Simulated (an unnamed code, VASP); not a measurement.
# Cross-check of Ba2NiWO6 between VASP and the unnamed code

One calculation is typed for both programs; each brings its own data sets. How far apart do they land? The two relaxations start from unlike cells of this crystal (the structure described is the unnamed code's start), so only their ends are compared.

Main program and level: unnamed code; plane waves, with VASP 6.6.1 beside it; PBEsol.

### Step 1. Starting point

Symmetry: Fm-3m, No. 225, cubic system. Conventional cell: a = 8.066 Å, b = 8.066 Å, c = 8.066 Å, α = 90.00°, β = 90.00°, γ = 90.00°. Ba has 12 O at 2.86 Å nearest. Ni has 6 O at 2.18 Å nearest. Nearest to W lie 6 O at 1.86 Å. Nearest to O lie 1 W at 1.86 Å and 1 Ni at 2.18 Å and 4 Ba at 2.86 Å. Farther neighbours and most contacts between anions are not listed.

### Step 2. The unnamed code: relaxation of cell and atoms, PBEsol

The unnamed code runs on its PAW soft_1 files.

The relaxed volume is the usual yardstick between codes: in a stiff, nearly cubic crystal its relative difference is about their pressure difference at one cell divided by the bulk modulus.

The input, input.yaml:

```yaml
crystal:
  lattice:
    - [0.0, 4.033, 4.033]
    - [4.033, 0.0, 4.033]
    - [4.033, 4.033, 0.0]
  atoms:
    - { symbol: Ba, position: [0.25, 0.25, 0.25] }
    - { symbol: Ba, position: [0.75, 0.75, 0.75] }
    - { symbol: Ni, position: [0.5, 0.5, 0.5], spin: 1.0 }
    - { symbol: W, position: [0.0, 0.0, 0.0] }
    - { symbol: O, position: [0.77, 0.23, 0.23] }
    - { symbol: O, position: [0.23, 0.77, 0.23] }
    - { symbol: O, position: [0.23, 0.77, 0.77] }
    - { symbol: O, position: [0.77, 0.23, 0.77] }
    - { symbol: O, position: [0.23, 0.23, 0.77] }
    - { symbol: O, position: [0.77, 0.77, 0.23] }
magnetization:
  spin_polarized: true
kpoints:
  mp_grid: { grid: [6, 6, 6] }
scf:
  occupations: { method: fermi_dirac, width: 0.05 }
hamiltonian:
  xc: pbesol
  pseudopotentials: { kind: paw, paw: { folder: soft_1 }, xc_functional: pbe }
relax:
  f_tol: 0.01
  max_steps: 60
  cell: { stress_tol: 0.02 }
output:
  forces: true
  stress: true
  write_density: true
  write_potential: true
  elf: true
  volumetric_format: npy
```

Started as:

```
$ dft run input.yaml --threads 4 --pin off --max-ram 16384MiB --backend cpu --events-out ev --progress --plain --runs-dir out
```

Numbers of over 12 decimals in the logs are rounded to 6 here.

The program printed:

```text
Engine: dft, aarch64-unknown-linux-gnu
Pseudopotentials: kind: paw
Pseudopotential: Ba, paw, valence charge 10, recommended cutoff 420 eV (normal), soft_1/Ba.paw
Pseudopotential: Ni, paw, valence charge 18, recommended cutoff 420 eV (normal), soft_1/Ni.paw
Pseudopotential: W, paw, valence charge 14, recommended cutoff 420 eV (normal), soft_1/W.paw
Pseudopotential: O, paw, valence charge 6, recommended cutoff 420 eV (normal), soft_1/O.paw
Functional definition: PBEsol
  exchange = pbesol_x
  correlation = pbesol_c
Crystal: 10 atoms, lattice volume = 131.194 Å³
Basis set: ecut = 420 eV, 2637 PW (Γ), exchange–correlation on 80×80×80 points (8 copies of the dense FFT grid, shifted against one another)
Bands: 55, of which v1, the nominal top of the filled ones, is band 44 counted from 1 (43 counted from 0)
Symmetry: 48 space group operations
Space group: Fm-3m (ITA 225), of the structure as read, at distance tolerance 5.1e-5 Å
Magnetic group: BNS 225.116 (UNI 1618), of the structure as read, at distance tolerance 5.1e-5 Å
k-points: 16 of 216
Non-local potential: Ba, projectors of the file, l = 0: 3, l = 1: 2, l = 2: 2, l = 3: 2
Non-local potential: Ni, projectors of the file, l = 0: 3, l = 1: 2, l = 2: 3, l = 3: 1
Non-local potential: W, projectors of the file, l = 0: 3, l = 1: 2, l = 2: 2, l = 3: 1
Non-local potential: O, projectors of the file, l = 0: 2, l = 1: 2, l = 2: 1
PAW form: soft (Blöchl's): semilocal exchange-correlation on the pseudo side does not see the compensation charge
PAW frozen core: Ba, regenerated for the run's functional, and the local potential with it (the file was generated under x = pbe(κ = 0.804, μ = 0.219515), c = pbe(β = 0.066725))
PAW frozen core: Ni, regenerated for the run's functional, and the local potential with it (the file was generated under x = pbe(κ = 0.804, μ = 0.219515), c = pbe(β = 0.066725))
PAW frozen core: W, regenerated for the run's functional, and the local potential with it (the file was generated under x = pbe(κ = 0.804, μ = 0.219515), c = pbe(β = 0.066725))
PAW frozen core: O, regenerated for the run's functional, and the local potential with it (the file was generated under x = pbe(κ = 0.804, μ = 0.219515), c = pbe(β = 0.066725))
PAW one-centre angular grid: Ba, 194 points (default); XC on 64 Gauss nodes
PAW one-centre angular grid: Ni, 590 points (default); XC on 64 Gauss nodes
PAW one-centre angular grid: W, 590 points (default); XC on 64 Gauss nodes
PAW one-centre angular grid: O, 110 points (default); XC on 64 Gauss nodes
Initial density: superposition of atomic densities (chi_scale 0.1, normalization cell, long waves kept (reshape's long-wave potential 0.01 eV rms))
Starting moments: Σ|m| = 1 μB on 1 of 10 sites
Initial wavefunctions: pseudopotential atomic-orbital guess
Functional: x = pbesol(κ = 0.804, μ = 0.123457), c = pbesol(β = 0.046)
SCF iter   1: F=—  HF=-31166.972848 eV  |F-HF|=—  |Δ(HF+E_count)|=         —  Δρ=8.35e-2 (↑7.42e-2 ↓8.35e-2)  dr2=4.52e1  dr2_m=1.16e-1  M=1.225 μB ∫|m|=1.226 μB  β_m=0.30  ethr=3.10e-3  ⟨swp⟩=11.6  Hψ=8831  notcnv=0  defer=9
Mixer restart at iter 1: flushing history
preconditioner: auto → Kerker (q_TF=auto, 2.553 Å⁻¹)  [metal: Δε(μ)=0.044 eV  Ē_g=12.051 eV  σ=0.050 eV  W_gap=0.21  n_scr=26 (ndim 8)  ℏωp=26.7 eV  f_vac=0.000  D(μ)=5.10/eV (n_scr^D=50)]
spin=Collinear: Kerker preconditioning applied to the charge; magnetization (m = ρ↑ − ρ↓) channel mixes plain (no charge-response kernel on spin).
SCF iter   2: F=—  HF=-31164.212237 eV  |F-HF|=—  |Δ(HF+E_count)|=    2.76e0  Δρ=4.00e-2 (↑4.00e-2 ↓3.87e-2)  dr2=1.50e1  dr2_m=5.05e-1  M=1.708 μB ∫|m|=1.719 μB  β_m=0.38  ethr=3.10e-3  ⟨swp⟩=4.1  Hψ=4162  notcnv=0  defer=120
SCF iter   3: F=—  HF=-31161.821148 eV  |F-HF|=—  |Δ(HF+E_count)|=    2.39e0  Δρ=2.73e-2 (↑2.73e-2 ↓2.31e-2)  dr2=5.16e0  dr2_m=3.12e-1  M=1.897 μB ∫|m|=1.929 μB  β_m=0.50  ethr=3.10e-3  ⟨swp⟩=4.1  Hψ=3885  notcnv=0  defer=112
SCF iter   4: F=—  HF=-31160.831682 eV  |F-HF|=—  |Δ(HF+E_count)|=   9.89e-1  Δρ=1.94e-2 (↑7.73e-3 ↓1.94e-2)  dr2=7.18e-1  dr2_m=6.20e-2  M=2.000 μB ∫|m|=2.100 μB  β_m=0.74  ethr=3.10e-3  ⟨swp⟩=4.2  Hψ=3658  notcnv=0  defer=116
SCF iter   5: F=—  HF=-31160.906865 eV  |F-HF|=—  |Δ(HF+E_count)|=   7.52e-2  Δρ=1.03e-2 (↑7.06e-3 ↓1.03e-2)  dr2=2.35e-1  dr2_m=5.59e-2  M=2.000 μB ∫|m|=2.082 μB  β_m=0.71  ethr=8.16e-4  ⟨swp⟩=3.0  Hψ=3511  notcnv=0  defer=118
SCF iter   6: F=—  HF=-31160.869499 eV  |F-HF|=—  |Δ(HF+E_count)|=         —  Δρ=4.64e-3 (↑1.51e-3 ↓4.64e-3)  dr2=4.45e-2  dr2_m=7.86e-3  M=2.000 μB ∫|m|=2.093 μB  β_m=0.71  ethr=2.67e-4  ⟨swp⟩=3.0  Hψ=2868  notcnv=0  defer=118
Mixer restart at iter 6: flushing history
[...]
SCF 7 converged in 7 iterations: F = -31161.626150 eV  dr2 = 9.19e-9
relax step   7: F+E_penalty+E_count = -31161.62614970 eV  Δ(F+E_penalty+E_count) = -2.154e-4 eV  max|allowed force component| = 9.518e-5 eV/Å  Δτ_max = 0.0002 Å  P = +0.000 GPa  Ω = 128.197 Å³  energy of the carried Pulay correction = +1.968e-4 eV  (7 SCF iters, dr2 threshold 1.66e-8 eV, accepted)
iter 1 solved again at ethr=1.62e-7 eV; its pass at ethr=3.10e-3 eV (dr2=1.42e-4 eV) is discarded
SCF iter   1: F=—  HF=-31161.626162 eV  |F-HF|=—  |Δ(HF+E_count)|=         —  Δρ=9.72e-7 (↑6.76e-7 ↓9.72e-7)  dr2=1.81e-9  dr2_m=3.58e-11  M=2.000 μB ∫|m|=2.100 μB  β_m=0.65  ethr=1.62e-7  ⟨swp⟩=3.0  Hψ=12381  notcnv=0
eigensolver tolerance schedule: the retry pair's looser diagonalisation over-reported the residual by 78722.29 of it (diagonalisation noise at an unbounded share of the residual, at the tolerance the schedule requests for it); recorded, not acted on — ethr = c·dr2/N_el stays at c = 1.0e-1
preconditioner: auto → Resta (q_TF=auto, 2.562 Å⁻¹)  ε∞=5.5  [insulator: Δε(μ)=0.964 eV  Ē_g=13.083 eV  σ=0.050 eV  W_gap=1.00  n_scr=26 (ndim 8)  ℏωp=27.8 eV  f_vac=0.000  D(μ)=0.00/eV (n_scr^D=0)  ε∞_Penn≈5.5]
spin=Collinear: Resta preconditioning applied to the charge; magnetization (m = ρ↑ − ρ↓) channel mixes plain (no charge-response kernel on spin).
SCF iter   2: F=—  HF=-31161.626150 eV  |F-HF|=—  |Δ(HF+E_count)|=   1.23e-5  Δρ=5.49e-7 (↑5.49e-7 ↓1.98e-7)  dr2=2.44e-10  dr2_m=5.43e-11  M=2.000 μB ∫|m|=2.100 μB  β_m=0.39  ethr=2.05e-12  ⟨swp⟩=3.6  Hψ=4536  notcnv=0
SCF iter   3: F=—  HF=-31161.626150 eV  |F-HF|=—  |Δ(HF+E_count)|=  3.42e-10  Δρ=3.61e-7 (↑9.79e-8 ↓3.61e-7)  dr2=1.50e-10  dr2_m=4.71e-11  M=2.000 μB ∫|m|=2.100 μB  β_m=0.70  ethr=1.00e-12  ⟨swp⟩=2.0  Hψ=3167  notcnv=0
SCF iter   4: F=—  HF=-31161.626150 eV  |F-HF|=—  |Δ(HF+E_count)|=  1.67e-10  Δρ=2.27e-7 (↑4.07e-8 ↓2.27e-7)  dr2=7.07e-11  dr2_m=1.61e-11  M=2.000 μB ∫|m|=2.100 μB  β_m=0.85  ethr=1.00e-12  ⟨swp⟩=1.1  Hψ=1765  notcnv=0
SCF iter   5: F=—  HF=-31161.626150 eV  |F-HF|=—  |Δ(HF+E_count)|=  5.82e-11  Δρ=3.62e-8 (↑3.62e-8 ↓2.01e-8)  dr2=2.27e-12  dr2_m=3.04e-13  M=2.000 μB ∫|m|=2.100 μB  β_m=0.92  ethr=1.00e-12  ⟨swp⟩=2.0  Hψ=1917  notcnv=0
SCF iter   6: F=-31161.626150 eV  HF=-31161.626150 eV  |F-HF|=3.64e-12  |Δ(HF+E_count)|=  3.64e-12  Δρ=3.28e-8 (↑1.87e-8 ↓3.28e-8)  dr2=2.38e-12  dr2_m=2.70e-13  M=2.000 μB ∫|m|=2.100 μB  ethr=1.00e-12  ⟨swp⟩=4.8  Hψ=6797  notcnv=0
SCF 8 converged in 6 iterations: F = -31161.626150 eV  dr2 = 2.38e-12
relax step   8: F+E_penalty+E_count = -31161.62614971 eV  Δ(F+E_penalty+E_count) = -6.898e-9 eV  max|allowed force component| = 8.871e-5 eV/Å  Δτ_max = 0.0000 Å  P = -0.001 GPa  Ω = 128.197 Å³  stress off target by 7.75e-4 GPa  SCF on the basis re-selected at this cell (its energy is not comparable with the rows above)  (6 SCF iters)
basis re-selected at this cell: Δ(F+E_penalty+E_count) = -6.898e-9 eV, ΔP = -0.001 GPa vs the last step (what re-selecting the basis moved, of the pressure what is left beyond the Pulay correction that the steps carried, after the strain that the cell walked since its last selection, with what the two solves' SCF thresholds leave and, on support functions, any second-order correction that the steps lacked; it is no m [...]
SCF converged after 6 iterations
Magnetization: 2.0000 μB (45.0000 up, 43.0000 down)
Absolute magnetization: 2.0965 μB (∫|ρ↑−ρ↓|, with the PAW one-centre terms)
Spin contamination: 0.0074 ħ² per cell (⟨S²⟩ above its minimum at these occupations)
Per-site moments (μB) at R_I (Å): [(-0.00246864, 1.167709), (-0.00246864, 1.167709), (1.575475, 0.855369), (0.018896, 0.795478), (0.062262, 0.795478), (0.062262, 0.795478), (0.062262, 0.795478), (0.062262, 0.795478), (0.062262, 0.795478), (0.062262, 0.795478)]
Free energy (F): -31161.626150 eV
Harris-Foulkes:  -31161.626150 eV  (|F-HF|=3.64e-12)
Internal energy: -31161.626138 eV  (E = F + TS)
E sigma→0 (E₀):  -31161.626144 eV
Entropy (-TS):   -0.000012 eV (-0.001 meV/atom)
Fermi energy:    12.271378 eV
--- Per-component energies (eV) ---
  E_band       = -514.069462
  E_kinetic    = 2080.993582
  E_local      = -7477.992511  (includes V_loc(G=0)·N_el)
  E_nonlocal   = 371.350514
  E_hartree    = 3394.847547
  E_xc         = -1195.674136
  E_vxc        = -1177.641296  (∫ρ·V_xc dr)
  E_paw        = -21232.630137  (= ΣΔE_a)
  E_vpaw       = -1100.480439  (= ΣTr[D̂ρ^β])
  E_aug_tail   = 0.005563  (compensation charges beyond the density's cutoff)
  E_ewald      = -7103.460309
  E_core_change = 0.933750  (= ΣΔE_core)
  E_smearing   = -0.000012  (= −TS)
  E_closure    = 0.000000  (closes the sum)
  Σ components = -31161.626150   (vs F -31161.626150, Δ=0.00e0)
--- Forces (eV/Å), atoms counted from 1 ---
  atom   1  Ba     0.00000000     0.00000000     0.00000000
  atom   2  Ba    -0.00000000    -0.00000000    -0.00000000
  atom   3  Ni     0.00000000     0.00000000    -0.00000000
  atom   4  W      0.00000000     0.00000000     0.00000000
  atom   5  O      0.00008871     0.00000000     0.00000000
  atom   6  O      0.00000000     0.00008871     0.00000000
  atom   7  O     -0.00008871    -0.00000000    -0.00000000
  atom   8  O     -0.00000000    -0.00008871    -0.00000000
  atom   9  O      0.00000000     0.00000000     0.00008871
  atom  10  O     -0.00000000    -0.00000000    -0.00008871
  max |Σ_I F_I| component: 2.89e-17 eV/Å
--- Stress (GPa, compression-positive) ---
       -0.000775      -0.000000      -0.000000
       -0.000000      -0.000775      -0.000000
       -0.000000      -0.000000      -0.000775
  P = ⅓ Tr σ = -0.0008 GPa (-0.008 kbar)
--- Band table (eV; the first three rows and the last of 32) ---
  k-point 0 ↑: bands = [... 40 lower, 10.3466, 10.3466, 10.6335, 10.6335, 10.6335, 14.2617, 14.2617, 14.2617, ... 7 higher]
  k-point 1 ↑: bands = [... 40 lower, 10.4657, 10.4657, 10.5531, 10.9760, 10.9760, 14.2522, 14.2838, 14.2838, ... 7 higher]
  k-point 2 ↑: bands = [... 40 lower, 10.4249, 10.5483, 10.5483, 11.5287, 11.5287, 14.2245, 14.2819, 14.2819, ... 7 higher]
  k-point 15 ↓: bands = [... 40 lower, 11.2356, 11.6080, 11.7319, 12.9066, 13.1504, 14.1348, 14.5581, 14.8599, ... 7 higher]
--- Relaxed structure (6 steps of the walk, 6 accepted, 2 SCFs on fresh bases) ---
  F+E_penalty+E_count = -31161.62614971 eV   max|allowed force component| = 8.871e-5 eV/Å   (the final SCF, on the basis selected at the relaxed cell)
  cell:  # Å, volume = 128.1971 Å³
    - [0, 4.002052, 4.002052]
    - [4.002052, 0, 4.002052]
    - [4.002052, 4.002052, 0]
  atoms:
    - { symbol: Ba, position: [0.25, 0.25, 0.25] }
    - { symbol: Ba, position: [0.75, 0.75, 0.75] }
    - { symbol: Ni, position: [0.5, 0.5, 0.5] }
    - { symbol: W, position: [9.093265183318174e-19, -1.3105592836267903e-19, -3.8913529498456956e-19] }
    - { symbol: O, position: [0.759070, 0.240930, 0.240930] }
    - { symbol: O, position: [0.240930, 0.759070, 0.240930] }
    - { symbol: O, position: [0.240930, 0.759070, 0.759070] }
    - { symbol: O, position: [0.759070, 0.240930, 0.759070] }
    - { symbol: O, position: [0.240930, 0.240930, 0.759070] }
    - { symbol: O, position: [0.759070, 0.759070, 0.240930] }
```

The job ended after 30 s (4 threads of Arm Neoverse V2, shared host; peak memory 0.67 GiB).

Reading the cycles: dr2 is the Hartree energy of the density residual (eV), the measure of convergence; HF is the Harris–Foulkes estimate of the energy, which meets the free energy F at convergence.

[end of part 1 of 2]

[Lines on the potential files, build, host, timing and source positions are cut from VASP's logs without a mark.]

[Logs are printed without paths, hosts, clocks, repeated set-up lines and the standing remarks that a program may print on its own settings, such as how far it seeks lower states.]

[Hosts, paths, dates, database ids (printed as entryN), source tags and the programs' standing remarks are cut or masked in the printed files.]

[VASP runs that did not converge can be left out without a line of their own.]
